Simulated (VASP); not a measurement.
# HfRh3: single point with r2SCAN

HfRh3:

```
Hf Rh
1.0
     3.81067    0.00000    0.00000
     0.00000    3.81067    0.00000
     0.00000    0.00000    3.81067
Hf Rh
1 3
Direct
  0.00000 0.00000 0.00000
  0.00000 0.50000 0.50000
  0.50000 0.00000 0.50000
  0.50000 0.50000 0.00000
```

| Item | Value |
| --- | --- |
| Program | VASP 6.6.1 |
| Task | single point |
| Functional | r2SCAN |
| Potentials or basis | VASP PAW PBE potentials, release 64 (Hf_pv, Rh_pv) |
| Cutoff | 520 eV |
| k mesh | 6 × 6 × 6 |
| Occupations | fermi-dirac, width 0.05 eV |
| Spin | no spin polarisation |

The pressure is 23.3 GPa and the band gap on the k mesh is zero (an odd number of electrons rules out a gap without spin polarisation).

Levels at points of the mesh, in eV from the Fermi level:
```tsv
k point	band 23	band 24	band 25	band 26	band 27	band 28	band 29	band 30	band 31	band 32
(0.00, 0.00, 0.00)	-0.37	-0.37	0.76	1.37	1.37	1.37	4.15	4.15	4.15	4.81
(0.50, 0.00, 0.00)	-1.78	-1.40	-1.32	-1.32	-1.23	-0.07	1.37	2.19	2.19	3.56
(0.50, 0.50, 0.00)	-3.06	-1.91	-1.77	-1.77	-1.65	-1.16	-0.83	3.04	3.04	3.72
(0.50, 0.50, 0.50)	-2.00	-2.00	0.87	0.87	0.87	0.97	1.61	1.61	1.61	4.12
```

It took 68 s on 1 thread of Intel(R) Xeon(R) 6975P-C (Granite Rapids) (shared host), peak memory 0.18 GiB.

Caveat: the cell stands under pressure; the PAW data sets were made with another functional, which shifts forces and pressure a little; spin-orbit coupling is left out, which moves the levels of the heavy elements.
